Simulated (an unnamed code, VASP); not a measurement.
# Cross-check of GaP between VASP and the unnamed code

Aim: how closely do two programs agree when they are given the same cell, functional and k mesh? The cell is taken from a series of runs on this material, whose earlier steps may have relaxed, scaled, displaced or heated it; both programs get it as it stands.

Method: plane waves, with VASP 6.6.1 beside it; PBE, in the unnamed code.

## Step 1: The structure

The structure is tetragonal, space group I-4m2 (No. 119). Conventional cell: a = 3.883 Å, b = 3.883 Å, c = 5.562 Å, α = 90.00°, β = 90.00°, γ = 90.00°. Nearest to P lie 4 Ga at 2.39 Å. Nearest to Ga lie 4 P at 2.39 Å. Farther neighbours are not listed.

As a file:

```cif
data_structure
_symmetry_space_group_name_H-M 'P 1'
_symmetry_Int_Tables_number 1
_cell_length_a 3.9077
_cell_length_b 3.9077
_cell_length_c 3.8825
_cell_angle_alpha 60.212
_cell_angle_beta 60.212
_cell_angle_gamma 59.575
_cell_volume 41.92
loop_
_atom_site_label
_atom_site_type_symbol
_atom_site_fract_x
_atom_site_fract_y
_atom_site_fract_z
_atom_site_occupancy
P1 P 0.75000 0.75000 0.75000 1
Ga2 Ga 0.00000 0.00000 0.00000 1
```

## Step 2: unnamed code: zone-centre phonons, PBE

The unnamed code runs on its PAW soft_1 files.

Second derivatives magnify differences that forces hide, and they need a tight electronic threshold.

File input.yaml:

```yaml
crystal:
  lattice:
    - [0.0, 2.7453693865, 2.780792535]
    - [2.7453693865, 0.0, 2.780792535]
    - [2.7453693865, 2.7453693865, 0.0]
  atoms:
    - { symbol: P, position: [0.75, 0.75, 0.75] }
    - { symbol: Ga, position: [0.0, 0.0, 0.0] }
kpoints:
  mp_grid: { grid: [12, 12, 12] }
hamiltonian:
  xc: pbe
  pseudopotentials: { kind: paw, paw: { folder: soft_1 } }
scf:
  occupations: { method: fixed }
output:
  eigenvalues: true
phonons:
  method: dfpt
  dielectric: true
  rigid_motions: translations
```

Started as:

```bash
$ dft run input.yaml --threads 4 --pin off --max-ram 10240MiB --backend cpu --events-out ev --progress --plain --runs-dir out
```

Numbers of over 12 decimals in the logs are rounded to 6 here.

What it wrote:

```text
Engine: dft, aarch64-unknown-linux-gnu
Pseudopotentials: kind: paw
Pseudopotential: P, paw, valence charge 5, recommended cutoff 420 eV (normal), soft_1/P.paw
Pseudopotential: Ga, paw, valence charge 13, recommended cutoff 420 eV (normal), soft_1/Ga.paw
Functional definition: PBE
  parameter kappa = 0.804
  parameter beta = 0.066725
  exchange = pbe_x(kappa = kappa, mu = beta*pi^2/3)
  correlation = pbe_c(beta = beta)
Crystal: 2 atoms, lattice volume = 41.918 Å³
Basis set: ecut = 420 eV, 869 PW (Γ), exchange–correlation on 54×54×54 points (8 copies of the dense FFT grid, shifted against one another)
Bands: 13, of which v1, the nominal top of the filled ones, is band 9 counted from 1 (8 counted from 0)
Symmetry: 8 space group operations
k-points: 868 of 1728 (irreducible under 1 space group operation, time reversal used)
Non-local potential: P, projectors of the file, l = 0: 2, l = 1: 2, l = 2: 1
Non-local potential: Ga, projectors of the file, l = 0: 2, l = 1: 2, l = 2: 3, l = 3: 1
PAW form: soft (Blöchl's): semilocal exchange-correlation on the pseudo side does not see the compensation charge
PAW one-centre angular grid: P, 110 points (default); XC on 64 Gauss nodes
PAW one-centre angular grid: Ga, 590 points (default); XC on 64 Gauss nodes
Initial density: superposition of atomic densities (chi_scale 0.1, normalization cell, long waves kept (reshape's long-wave potential 0.00 eV rms))
Initial wavefunctions: pseudopotential atomic-orbital guess
Functional: x = pbe(κ = 0.804, μ = 0.219515), c = pbe(β = 0.066725)
SCF iter   1: F=—  HF=-4539.701885 eV  |F-HF|=—  |Δ(HF+E_count)|=         —  Δρ=4.51e-2  dr2=6.77e-1  ethr=3.10e-3  ⟨swp⟩=5.0  Hψ=60656  notcnv=0  defer=1639
preconditioner: auto → none  [insulator: Δε(μ)=1.662 eV  Ē_g=15.194 eV  n_scr=14 (ndim 8)  ℏωp=24.3 eV  f_vac=0.000  ε∞_Penn≈3.6]
SCF iter   2: F=—  HF=-4539.570977 eV  |F-HF|=—  |Δ(HF+E_count)|=   1.31e-1  Δρ=2.11e-2  dr2=1.02e-1  ethr=3.10e-3  ⟨swp⟩=2.1  Hψ=20802  notcnv=0  defer=1630
SCF iter   3: F=—  HF=-4539.567552 eV  |F-HF|=—  |Δ(HF+E_count)|=   3.42e-3  Δρ=5.64e-3  dr2=1.32e-2  ethr=5.64e-4  ⟨swp⟩=3.0  Hψ=20898  notcnv=0  defer=1670
SCF iter   4: F=—  HF=-4539.564080 eV  |F-HF|=—  |Δ(HF+E_count)|=   3.47e-3  Δρ=2.08e-3  dr2=7.42e-4  ethr=7.35e-5  ⟨swp⟩=2.2  Hψ=21076  notcnv=0  defer=1723
SCF iter   5: F=—  HF=-4539.563695 eV  |F-HF|=—  |Δ(HF+E_count)|=   3.85e-4  Δρ=4.37e-4  dr2=3.29e-5  ethr=4.12e-6  ⟨swp⟩=2.0  Hψ=20841  notcnv=0  defer=1727
SCF iter   6: F=—  HF=-4539.563715 eV  |F-HF|=—  |Δ(HF+E_count)|=   1.97e-5  Δρ=4.06e-5  dr2=3.09e-7  ethr=1.83e-7  ⟨swp⟩=2.8  Hψ=18559  notcnv=0  defer=359
SCF iter   7: F=—  HF=-4539.563714 eV  |F-HF|=—  |Δ(HF+E_count)|=   2.23e-7  Δρ=5.70e-6  dr2=1.02e-8  ethr=1.72e-9  ⟨swp⟩=2.0  Hψ=19087  notcnv=0  defer=8
SCF iter   8: F=-4539.563714 eV  HF=-4539.563714 eV  |F-HF|=4.46e-11  |Δ(HF+E_count)|=   2.39e-8  Δρ=2.79e-7  dr2=2.20e-11  ethr=1.00e-12  ⟨swp⟩=8.1  Hψ=90208  notcnv=0
SCF 1 converged in 8 iterations: F = -4539.563714 eV  dr2 = 2.20e-11
  greatest PAW one-centre occupation: 0.994 electrons in one spin orbital (limit 2), on the Ga atom at site 1 (counted from 0), in its partial waves of l = 2
NSCF: frozen V_eff on 3 k-points
DFPT response loops at Γ: preconditioner auto → none (the input reference at scf.mixing.eps_inf says where Resta's filter doesn't serve); β = 0.50; Broyden in place of MSR1
── the response to a field inside a basis, on 12×12×12 k-points: an SCF that follows is theirs, and a resumed run solves both again ──
Bands: 10, of which v1, the nominal top of the filled ones, is band 9 counted from 1 (8 counted from 0)
k-points: 468 of 1728 (irreducible under 2 space group operations, time reversal used)
Initial density: handed on by an earlier stage of this run
Initial wavefunctions: pseudopotential atomic-orbital guess (no wavefunctions were taken with the density)
Eigensolver: Dense (468 Hₖ)
SCF iter   1: F=—  HF=-4539.563261 eV  |F-HF|=—  |Δ(HF+E_count)|=         —  Δρ=2.01e-4  dr2=6.56e-6  ethr=1.00e-1
preconditioner: auto → none  [insulator: Δε(μ)=1.584 eV  Ē_g=13.038 eV  n_scr=14 (ndim 8)  ℏωp=24.3 eV  f_vac=0.010  ε∞_Penn≈4.5]
SCF iter   2: F=—  HF=-4539.563260 eV  |F-HF|=—  |Δ(HF+E_count)|=   8.68e-7  Δρ=1.56e-4  dr2=4.15e-6  ethr=3.64e-8
SCF iter   3: F=—  HF=-4539.563261 eV  |F-HF|=—  |Δ(HF+E_count)|=   1.17e-6  Δρ=3.78e-5  dr2=6.21e-7  ethr=2.30e-8
SCF iter   4: F=-4539.563260 eV  HF=-4539.563260 eV  |F-HF|=7.07e-9  |Δ(HF+E_count)|=   7.76e-7  Δρ=5.90e-6  dr2=1.14e-8  ethr=3.45e-9
SCF 1 converged in 4 iterations: F = -4539.563260 eV  dr2 = 1.14e-8
DFPT response loops at Γ: mixed as the last ones told, above
WARN: field response: ε∞ stands inside a basis, on 12×12×12 points; the force constants stand on the 12×12×12 k-mesh, whose period is 12.24 times the interband length at k = (0.0000, 0.0000, 0.0000), direct gap 1.519 eV, under 14: take them and everything formed from them as unconverged, and compare with a denser kpoints.mp_grid
SCF converged after 8 iterations
Free energy (F): -4539.563714 eV
Harris-Foulkes:  -4539.563714 eV  (|F-HF|=4.46e-11)
Internal energy: -4539.563714 eV  (E = F + TS)
E sigma→0 (E₀):  -4539.563714 eV
Fermi energy:    6.662975 eV
--- Per-component energies (eV) ---
  E_band       = -64.787477
  E_kinetic    = 179.746645
  E_local      = -1698.910946  (includes V_loc(G=0)·N_el)
  E_nonlocal   = -60.263975
  E_hartree    = 1023.393351
  E_xc         = -135.845178
  E_vxc        = -116.502810  (∫ρ·V_xc dr)
  E_paw        = -2550.192757  (= ΣΔE_a)
  E_vpaw       = -415.642957  (= ΣTr[D̂ρ^β])
  E_aug_tail   = -0.000214  (compensation charges beyond the density's cutoff)
  E_ewald      = -1297.490641
  E_smearing   = -0.000000  (= −TS)
  E_closure    = 0.000000  (closes the sum)
  Σ components = -4539.563714   (vs F -4539.563714, Δ=0.00e0)
--- Band table (eV; the first three rows and the last of 868) ---
  k-point 0: bands = [... 5 lower, -5.5948, 6.5913, 6.6630, 6.6630, 8.1816, 10.5251, 10.5251, 10.5534]
  k-point 1: bands = [... 5 lower, -5.5083, 5.7264, 6.5097, 6.5615, 8.7219, 10.6761, 10.6877, 10.7321]
  k-point 2: bands = [... 5 lower, -5.2547, 4.2782, 6.2559, 6.3203, 8.8973, 11.0582, 11.0583, 11.5489]
  k-point 867: bands = [... 5 lower, -3.6403, 0.2039, 5.5203, 5.6227, 8.2059, 11.3206, 11.4095, 14.8512]
--- Phonons (Γ-DFPT): 4 representative perturbations + reference, on 868 of 1728 k-points (Σ response iterations 12) ---
  k mesh reduced under 1 symmetry operation, with k and −k counted as one. Each operation leaves every solved perturbation unchanged. A smaller set is not considered because the run solves the response to a homogeneous field
  ASR residual: 2.237e-4 → 0.000e0 eV/Å²; symmetrization residual: 2.682e-6 eV/Å²
  ASR residual per site (eV/Å²): 3.66e-5 2.24e-4
  Γ frequencies (cm⁻¹): 0.00 0.00 0.00 342.67 342.67 342.91
  ε∞ (high-frequency dielectric tensor):
       10.626177     0.000000     0.000000
        0.000000    10.626177     0.000000
        0.000000     0.000000    10.743013
  ε⁰ (static dielectric tensor: ions relaxed, cell fixed):
       12.849957     0.000000    -0.000000
        0.000000    12.849957     0.000000
       -0.000000     0.000000    13.084008
  ε⁰ − ε∞ (ionic part):
        2.223780     0.000000    -0.000000
        0.000000     2.223780     0.000000
       -0.000000     0.000000     2.340995
  softest optical mode at Γ: 342.67 cm⁻¹; the repairs (sum rule, projections) moved no ω² at Γ by more than (1.01 cm⁻¹)²
  Born effective charges Z* (e; rows j = field, columns β = displacement):
    site 0:
        -2.18420   -0.00000    0.00000
         0.00000   -2.18420   -0.00000
         0.00000   -0.00000   -2.24258
    site 1:
         2.18420    0.00000   -0.00000
        -0.00000    2.18420    0.00000
        -0.00000    0.00000    2.24258
  Z* charge neutrality: 2.894e-4 e pre-enforcement
  solved inside a basis spanned on kpoints, on 12×12×12 k-points, its susceptibility summed on 16×16×16: ε∞ is read to err by 3.3e-2, Z* by 1.4e-2 e (field_mesh: kpoints solves on kpoints); Z* is corrected for what the basis lacks
  optical modes at Γ without the LO–TO term, one row a degenerate level:
      ω (cm⁻¹)  modes    IR ((D/Å)²/amu)
        342.67      2            10.2641
        342.91      1             5.4101
  optical modes at Γ + LO–TO along q̂ = [1.0000, 0.0000, 0.0000]:
      ω (cm⁻¹)  modes    IR ((D/Å)²/amu)
        342.67      1             5.1321
        342.91      1             5.4101
        376.83      1             5.1321
  optical modes at Γ + LO–TO along q̂ = [0.0000, 1.0000, 0.0000]:
      ω (cm⁻¹)  modes    IR ((D/Å)²/amu)
        342.67      1             5.1321
        342.91      1             5.4101
        376.83      1             5.1321
  optical modes at Γ + LO–TO along q̂ = [0.0000, 0.0000, 1.0000]:
      ω (cm⁻¹)  modes    IR ((D/Å)²/amu)
        342.67      2            10.2641
        378.43      1             5.4101
```

Wall time 2 min (4 threads of Arm Neoverse V1, shared host); peak memory 1.9 GiB.

(Continued in part 2 of 2.)

[Lines on the potential files, build, host, timing and source positions are cut from VASP's logs without a mark.]

[Logs are printed without paths, hosts, clocks, repeated set-up lines and the standing remarks that a program may print on its own settings, such as how far it seeks lower states.]

[Hosts, paths, dates, database ids (printed as entryN), source tags and the programs' standing remarks are cut or masked in the printed files.]

[VASP runs that did not converge can be left out without a line of their own.]
